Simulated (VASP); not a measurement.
# Zr3Cu (Pm-3m) in VASP: further runs

The runs below take Zr3Cu through single point, with PBEsol.

Program: VASP 6.6.1. These are calculated values, not measurements. Logs are shortened: lines on timing, memory, paths and dates and some standing lists are left out, and cuts for length are marked.

## 1. The cell of the first run

It takes space group Pm-3m (No. 221, cubic). The conventional cell has a = 4.340 Å, b = 4.340 Å, c = 4.340 Å, α = 90.00°, β = 90.00°, γ = 90.00°. Zr (site symmetry 4/mmm) has 8 Zr at 3.07 Å and 4 Cu at 3.07 Å within 4.0 Å. Within 4.0 Å of Cu (site symmetry m-3m) lie 12 Zr at 3.07 Å.

## 2. Single point, PBEsol

File INCAR:

```
SYSTEM = Zr3Cu
ALGO = Normal
EDIFF = 1E-6
ENCUT = 520
GGA = PS
ISIF = 2
ISMEAR = -1
LASPH = .True.
LCHARG = .False.
LREAL = .False.
LWAVE = .False.
NBANDS = 32
NELM = 80
PREC = Accurate
SIGMA = 0.1
```

File KPOINTS:

```
k-points
0
Gamma
  6 6 6
  0 0 0
```

File POSCAR:

```
Zr3Cu
1.0
    4.3400739447      0.0000000000      0.0000000000
    0.0000000000      4.3400739447      0.0000000000
    0.0000000000      0.0000000000      4.3400739447
Zr Cu
3 1
Direct
    0.5000000000      0.5000000000      0.0000000000
    0.5000000000      0.0000000000      0.5000000000
    0.0000000000      0.5000000000      0.5000000000
    0.0000000000      0.0000000000      0.0000000000
```

Potentials or basis: VASP PAW PBE potentials, release 64 (Zr_sv, Cu).

Started as:

```console
$ cat potpaw_PBE.64/Zr_sv/POTCAR potpaw_PBE.64/Cu/POTCAR > POTCAR
$ mpirun -np 1 vasp_std > vasp.out
```

OUTCAR:

```text
SYSTEM = Zr3Cu
   EDIFF = 1E-6
   ENCUT = 520
   GGA = PS
   ISIF = 2
   ISMEAR = -1
   LASPH = .True.
   LREAL = .False.
   NELM = 80
   PREC = Accurate

 ion  position               nearest neighbor table
   1  0.500  0.500  0.000-   2 3.07   3 3.07   4 3.07   2 3.07   3 3.07   2 3.07   4 3.07   2 3.07
                             3 3.07   4 3.07   3 3.07   4 3.07
   2  0.500  0.000  0.500-   1 3.07   3 3.07   4 3.07   1 3.07   4 3.07   1 3.07   3 3.07   1 3.07
                             3 3.07   4 3.07   4 3.07   3 3.07
   3  0.000  0.500  0.500-   1 3.07   2 3.07   4 3.07   1 3.07   4 3.07   2 3.07   4 3.07   4 3.07
                             1 3.07   2 3.07   1 3.07   2 3.07
   4  0.000  0.000  0.000-   1 3.07   2 3.07   3 3.07   2 3.07   3 3.07   1 3.07   3 3.07   3 3.07
                             1 3.07   2 3.07   2 3.07   1 3.07

  LATTYP: Found a simple cubic cell.
 ALAT       =     4.3400739447

  Lattice vectors:

 A1 = (   4.3400739447,   0.0000000000,   0.0000000000)
 A2 = (   0.0000000000,   4.3400739447,   0.0000000000)
 A3 = (   0.0000000000,   0.0000000000,   4.3400739447)

Analysis of symmetry for initial positions (statically):
=====================================================================
 Subroutine PRICEL returns:
 Original cell was already a primitive cell.

 Routine SETGRP: Setting up the symmetry group for a
 simple cubic supercell.

 Subroutine GETGRP returns: Found 48 space group operations
 (whereof 48 operations were pure point group operations)
 out of a pool of 48 trial point group operations.

The static configuration has the point symmetry O_h .

Analysis of symmetry for dynamics (positions and initial velocities):
=====================================================================
 Subroutine PRICEL returns:
 Original cell was already a primitive cell.

 Routine SETGRP: Setting up the symmetry group for a
 simple cubic supercell.

 Subroutine GETGRP returns: Found 48 space group operations
 (whereof 48 operations were pure point group operations)
 out of a pool of 48 trial point group operations.

The dynamic configuration has the point symmetry O_h .

 Subroutine INISYM returns: Found 48 space group operations
 (whereof 48 operations are pure point group operations),
 and found     1 'primitive' translations

----------------------------------------------------------------------------------------

                                     Primitive cell

  volume of cell :      81.7507

  direct lattice vectors                    reciprocal lattice vectors
     4.340073945  0.000000000  0.000000000     0.230410821  0.000000000  0.000000000
     0.000000000  4.340073945  0.000000000     0.000000000  0.230410821  0.000000000
     0.000000000  0.000000000  4.340073945     0.000000000  0.000000000  0.230410821

  length of vectors
     4.340073945  4.340073945  4.340073945     0.230410821  0.230410821  0.230410821

  position of ions in fractional coordinates (direct lattice)
     0.500000000  0.500000000  0.000000000
     0.500000000  0.000000000  0.500000000
     0.000000000  0.500000000  0.500000000
     0.000000000  0.000000000  0.000000000

  ion indices of the primitive-cell ions
   primitive index   ion index
                 1           1
                 2           2
                 3           3
                 4           4

----------------------------------------------------------------------------------------

 KPOINTS: k-points

Automatic generation of k-mesh.
 Grid dimensions read from file:
 generate k-points for:    6    6    6

 Generating k-lattice:

  Cartesian coordinates                     Fractional coordinates (reciprocal lattice)
     0.038401803  0.000000000  0.000000000     0.166666667  0.000000000  0.000000000
     0.000000000  0.038401803  0.000000000     0.000000000  0.166666667  0.000000000
     0.000000000  0.000000000  0.038401803     0.000000000  0.000000000  0.166666667

  Length of vectors
     0.038401803  0.038401803  0.038401803

  Shift w.r.t. Gamma in fractional coordinates (k-lattice)
     0.000000000  0.000000000  0.000000000

 Subroutine IBZKPT returns following result:
 ===========================================

 Found     20 irreducible k-points:

 Following reciprocal coordinates:
            Coordinates               Weight
  0.000000  0.000000  0.000000      1.000000
  0.166667  0.000000  0.000000      6.000000
  0.333333  0.000000  0.000000      6.000000
  0.500000  0.000000  0.000000      3.000000
  0.166667  0.166667  0.000000     12.000000
  0.333333  0.166667  0.000000     24.000000
[... 12 lines left out ...]
  0.500000  0.500000  0.333333      6.000000
  0.500000  0.500000  0.500000      1.000000
   k-points           NKPTS =     20   k-points in BZ     NKDIM =     20   number of bands    NBANDS=     32
   number of dos      NEDOS =    301   number of ions     NIONS =      4
   total plane-waves  NPLWV =  32768
   dimension x,y,z NGX =    32 NGY =   32 NGZ =   32
   dimension x,y,z NGXF=    64 NGYF=   64 NGZF=   64
   ions per type =               3   1
   NGX,Y,Z   is equivalent  to a cutoff of  12.26, 12.26, 12.26 a.u.
   NGXF,Y,Z  is equivalent  to a cutoff of  24.52, 24.52, 24.52 a.u.
 SYSTEM =  Zr3Cu
   PREC   = accura    normal or accurate (medium, high low for compatibility)
   ISTART =      0    job   : 0-new  1-cont  2-samecut
   ICHARG =      2    charge: 1-file 2-atom 10-const
   ISPIN  =      1    spin polarized calculation?
   LNONCOLLINEAR =      F non collinear calculations
   LSORBIT =      F    spin-orbit coupling
   LASPH  =      T    aspherical Exc in radial PAW
   ENCUT  =  520.0 eV  38.22 Ry    6.18 a.u.   8.07  8.07  8.07*2*pi/ulx,y,z
   NELM   =     80;   NELMIN=  2; NELMDL= -5     # of ELM steps
   EDIFF  = 0.1E-05   stopping-criterion for ELM
   LREAL  =      F    real-space projection
   EDIFFG = 0.1E-04   stopping-criterion for IOM
   NSW    =      0    number of steps for IOM
   IBRION =     -1    ionic relax: 0-MD 1-quasi-New 2-CG
   NFREE  =      0    steps in history (QN), initial steepest desc. (CG)
   ISIF   =      2    stress and relaxation
   ISYM   =      2    0-nonsym 1-usesym 2-fastsym
   POTIM  = 0.5000    time-step for ionic-motion
   TEBEG  =    0.0;   TEEND  =   0.0 temperature during run
   PSTRESS=    0.0 pullay stress
   NELECT =      47.0000    total number of electrons
   NUPDOWN=      -1.0000    fix difference up-down
   EMIN   =  10.00;   EMAX   =-10.00  energy-range for DOS
   EFERMI =   0.00;   METHOD = LEGACY
   ISMEAR =    -1;   SIGMA  =   0.10  broadening in eV -4-tet -1-fermi 0-gaus
   EFERMI_NEDOS =   21; number of points for ismear=-14 and -15
   IALGO  =     38    algorithm
   IMIX   =      4    mixing-type and parameters
     AMIX     =   0.40;   BMIX     =  1.00
     AMIX_MAG =   1.60;   BMIX_MAG =  1.00
  volume/ion in A,a.u.               =      20.44       137.92
  Fermi-wavevector in a.u.,A,eV,Ry     =   1.361268  2.572424 25.212286  1.853051
  Thomas-Fermi vector in A             =   2.487859
   LORBIT       =      0    0 simple, 1 ext, 2 COOP (PROOUT), +10 PAW based schemes
   GGA     = PS    functional components
   LHFCALC =     F    Hartree Fock is set to
   AEXX    =    0.0000 exact exchange contribution
   IVDW    =     0    specifies the selected vdW correction
   LEPSILON=     F    determine dielectric tensor
   LRPA    =     F    only Hartree local field effects (RPA)
 non-spin polarized calculation
  energy-cutoff  :      520.00
  volume of cell :       81.75
 maximum number of plane-waves:      2272
   NGX = 17   NGY = 17   NGZ = 17

 number of electron      46.9999977 magnetization

 Free energy of the ion-electron system (eV)
  ---------------------------------------------------
  ext. energy  EPLUGINS =         0.00000000
  ---------------------------------------------------
  free energy    TOTEN  =       -31.45085609 eV

  energy without entropy =      -31.28955049  energy(sigma->0) =      -31.37020329

 E-fermi :   8.3411     XC(G=0): -11.4377

 val. band max:        8.3281072670   @ k =   0.5000   0.3333   0.1667
 cond. band min:       8.3741411713   @ k =   0.5000   0.3333   0.0000
 fundamental gap:      0.0460339043
 Fermi energy:         8.3410668186

 k-point     1 :       0.0000    0.0000    0.0000
  band No.  band energies     occupation
      1     -40.1343      2.00000
      2     -39.8997      2.00000
      3     -39.8997      2.00000
      4     -18.5765      2.00000
      5     -18.5765      2.00000
      6     -18.5765      2.00000
[... 24 lines left out ...]
     31      13.0910      0.00000
     32      13.0910      0.00000

 k-point     2 :       0.1667    0.0000    0.0000
  band No.  band energies     occupation
      1     -40.1205      2.00000
      2     -39.9137      2.00000
      3     -39.8995      2.00000
      4     -18.5420      2.00000
      5     -18.5420      2.00000
      6     -18.5233      2.00000
[... 24 lines left out ...]
     31      12.4859      0.00000
     32      13.0702      0.00000

 k-point     3 :       0.3333    0.0000    0.0000
  band No.  band energies     occupation
      1     -40.0850      2.00000
      2     -39.9496      2.00000
      3     -39.8991      2.00000
      4     -18.4581      2.00000
      5     -18.4581      2.00000
      6     -18.3729      2.00000
[... 24 lines left out ...]
     31      11.7259      0.00000
     32      12.3012      0.00000

 k-point     4 :       0.5000    0.0000    0.0000
  band No.  band energies     occupation
      1     -40.0564      2.00000
      2     -39.9783      2.00000
      3     -39.8989      2.00000
      4     -18.4020      2.00000
      5     -18.4020      2.00000
      6     -18.1902      2.00000
[... 514 lines left out ...]
     31      11.8702      0.00000
     32      12.2053      0.00000

 k-point    19 :       0.5000    0.5000    0.3333
  band No.  band energies     occupation
      1     -39.9766      2.00000
      2     -39.9765      2.00000
      3     -39.9765      2.00000
      4     -18.8394      2.00000
      5     -18.5009      2.00000
      6     -18.4443      2.00000
[... 24 lines left out ...]
     31      11.5198      0.00000
     32      12.2406      0.00000

 k-point    20 :       0.5000    0.5000    0.5000
  band No.  band energies     occupation
      1     -39.9762      2.00000
      2     -39.9762      2.00000
      3     -39.9762      2.00000
      4     -18.9091      2.00000
      5     -18.4995      2.00000
      6     -18.4995      2.00000
[... 24 lines left out ...]
     31      11.1458      0.00000
     32      12.2548      0.00000

------------------------ aborting loop because EDIFF is reached ----------------------------------------

  FORCE on cell =-STRESS in cart. coord.  units (eV):
  Direction    XX          YY          ZZ          XY          YZ          ZX
  --------------------------------------------------------------------------------------
  -------------------------------------------------------------------------------------
  Total       -2.8602080     -2.8602080     -2.8602080     -0.0000000      0.0000000     -0.0000000
  in kB      -56.0553167    -56.0553167    -56.0553167     -0.0000000      0.0000000     -0.0000000
  external PRESSURE =     -56.0553167 kB  Pullay stress =       0.0000000 kB

 VOLUME and BASIS-vectors are now :
 -----------------------------------------------------------------------------
  energy-cutoff  :      520.00
  volume of cell :       81.75
      direct lattice vectors                 reciprocal lattice vectors
     4.340073945  0.000000000  0.000000000     0.230410821  0.000000000  0.000000000
     0.000000000  4.340073945  0.000000000     0.000000000  0.230410821  0.000000000
     0.000000000  0.000000000  4.340073945     0.000000000  0.000000000  0.230410821

 POSITION                                       TOTAL-FORCE (eV/Angst)
 -----------------------------------------------------------------------------------
      2.17004      2.17004      0.00000         0.000000      0.000000      0.000000
      2.17004      0.00000      2.17004         0.000000      0.000000      0.000000
      0.00000      2.17004      2.17004         0.000000      0.000000      0.000000
      0.00000      0.00000      0.00000         0.000000      0.000000      0.000000
 -----------------------------------------------------------------------------------
    total drift:                                0.000000     -0.000000     -0.000000

  FREE ENERGIE OF THE ION-ELECTRON SYSTEM (eV)
  ---------------------------------------------------
  free  energy   TOTEN  =       -31.4508560862 eV

  energy  without entropy=      -31.2895504904  energy(sigma->0) =      -31.37020329
```

It took 70 s on 1 thread of Intel Xeon 8259CL, shared host; peak memory 0.2 GiB.

What came out:

```
Free energy            : -31.4509 eV
Pressure               : -5.6 GPa
Band gap on the k mesh : zero (an odd number of electrons rules out a gap without spin polarisation)
```

Caveat: the cell stands under tension; the PAW data sets were made with another functional, which shifts forces and pressure a little.

## 3. Single point, PBEsol

This run uses another cell than the first one, of 20.84 Å³/atom.

File INCAR:

```
SYSTEM = Zr3Cu
  PREC = Accurate
  ENCUT = 520
  EDIFF = 1E-6
  ISMEAR = -1
  SIGMA = 0.1
  LREAL = .FALSE.
  LASPH = .TRUE.
  NELM = 60
  ALGO = Normal
  ISIF = 2
  LWAVE = .FALSE.
  LCHARG = .FALSE.
  GGA = PS
  NBANDS = 32
```

File KPOINTS:

```
regular mesh
0
G
  6 6 6
  0 0 0
```

File POSCAR:

```
Zr3Cu
1.0
    4.3682570328      0.0000000000      0.0000000000
    0.0000000000      4.3682570328      0.0000000000
    0.0000000000      0.0000000000      4.3682570328
Zr Cu
3 1
Direct
    0.5000000000      0.5000000000      0.0000000000
    0.5000000000      0.0000000000      0.5000000000
    0.0000000000      0.5000000000      0.5000000000
    0.0000000000      0.0000000000      0.0000000000
```

Potentials or basis: VASP PAW PBE potentials, release 64 (Zr_sv, Cu).

Started as:

```console
$ cat potpaw_PBE.64/Zr_sv/POTCAR potpaw_PBE.64/Cu/POTCAR > POTCAR
$ mpirun -np 1 vasp_std > vasp.out
```

Wall time 89 s (1 thread of Intel Xeon 8259CL, shared host); peak memory 0.2 GiB.

It converged, with:

* Free energy: -31.3865 eV
* Pressure: -7.2 GPa
* Band gap on the k mesh: zero (an odd number of electrons rules out a gap without spin polarisation)

Levels at points of the mesh, in eV from the Fermi level:
| k point | band 20 | band 21 | band 22 | band 23 | band 24 | band 25 | band 26 | band 27 | band 28 | band 29 |
| --- | --- | --- | --- | --- | --- | --- | --- | --- | --- | --- |
| (0.00, 0.00, 0.00) | -0.94 | -0.94 | -0.94 | -0.50 | -0.50 | 2.66 | 2.66 | 2.66 | 3.08 | 3.08 |
| (0.50, 0.00, 0.00) | -2.06 | -0.98 | -0.68 | -0.68 | 0.72 | 1.04 | 1.04 | 1.49 | 1.97 | 2.26 |
| (0.50, 0.50, 0.00) | -2.10 | -0.98 | -0.91 | -0.23 | -0.20 | -0.20 | 1.23 | 1.23 | 2.29 | 2.29 |
| (0.50, 0.50, 0.50) | -1.39 | -1.39 | 0.71 | 0.71 | 0.71 | 0.94 | 0.94 | 0.94 | 1.76 | 2.75 |

Caveat: the cell stands under tension; the PAW data sets were made with another functional, which shifts forces and pressure a little.

## 4. Single point, PBEsol

This run uses another cell than the first one, of 21.24 Å³/atom.

File INCAR:

```
PREC = Accurate
ENCUT = 520
EDIFF = 1E-6
ISMEAR = -1
SIGMA = 0.1
LREAL = F
LASPH = T
NELM = 60
ALGO = Normal
ISIF = 2
LWAVE = F
LCHARG = F
GGA = PS
NBANDS = 32
```

File KPOINTS:

```
Automatic mesh
0
Gamma
  6 6 6
```

File POSCAR:

```
Zr3Cu
1.0
    4.3960810761      0.0000000000      0.0000000000
    0.0000000000      4.3960810761      0.0000000000
    0.0000000000      0.0000000000      4.3960810761
Zr Cu
3 1
Direct
    0.5000000000      0.5000000000      0.0000000000
    0.5000000000      0.0000000000      0.5000000000
    0.0000000000      0.5000000000      0.5000000000
    0.0000000000      0.0000000000      0.0000000000
```

Started as:

```console
$ cat potpaw_PBE.64/Zr_sv/POTCAR potpaw_PBE.64/Cu/POTCAR > POTCAR
$ mpirun -np 1 vasp_std > vasp.out
```

Run time: 1.8 min. Hardware: 1 thread of Intel Xeon 8259CL, shared host; peak memory 0.22 GiB.

It converged, with:

```
Free energy            : -31.3075 eV
Pressure               : -8.5 GPa
Band gap on the k mesh : zero (an odd number of electrons rules out a gap without spin polarisation)
```

Levels at points of the mesh, in eV from the Fermi level:
| k point | band 21 | band 22 | band 23 | band 24 | band 25 | band 26 | band 27 | band 28 |
| --- | --- | --- | --- | --- | --- | --- | --- | --- |
| (0.00, 0.00, 0.00) | -0.91 | -0.91 | -0.50 | -0.50 | 2.59 | 2.59 | 2.59 | 3.02 |
| (0.50, 0.00, 0.00) | -0.94 | -0.66 | -0.66 | 0.70 | 1.01 | 1.01 | 1.47 | 1.93 |
| (0.50, 0.50, 0.00) | -0.94 | -0.93 | -0.23 | -0.18 | -0.18 | 1.21 | 1.21 | 2.25 |
| (0.50, 0.50, 0.50) | -1.37 | 0.67 | 0.67 | 0.67 | 0.93 | 0.93 | 0.93 | 1.67 |

Caveat: the cell stands under tension; the PAW data sets were made with another functional, which shifts forces and pressure a little.

## 5. Summary

```tsv
cell	gap on the mesh (eV)	pressure (GPa)
a = 4.340 Å, 4 atoms	none	-5.6
a = 4.368 Å, 4 atoms	none	-7.2
a = 4.396 Å, 4 atoms	none	-8.5
```

Alike in all rows: task single point; level PBEsol; potentials or basis VASP PAW PBE potentials, release 64 (Zr_sv, Cu); no spin polarisation; k mesh 6 × 6 × 6; cutoff (eV) 520; smearing fermi-dirac 0.1 eV.

Caveats: the cell stands under tension; the PAW data sets were made with another functional, which shifts forces and pressure a little.

Absolute energies hang on the potentials; compare differences alone.

The gap in the log of VASP goes by the Fermi energy; the results here count the filled bands.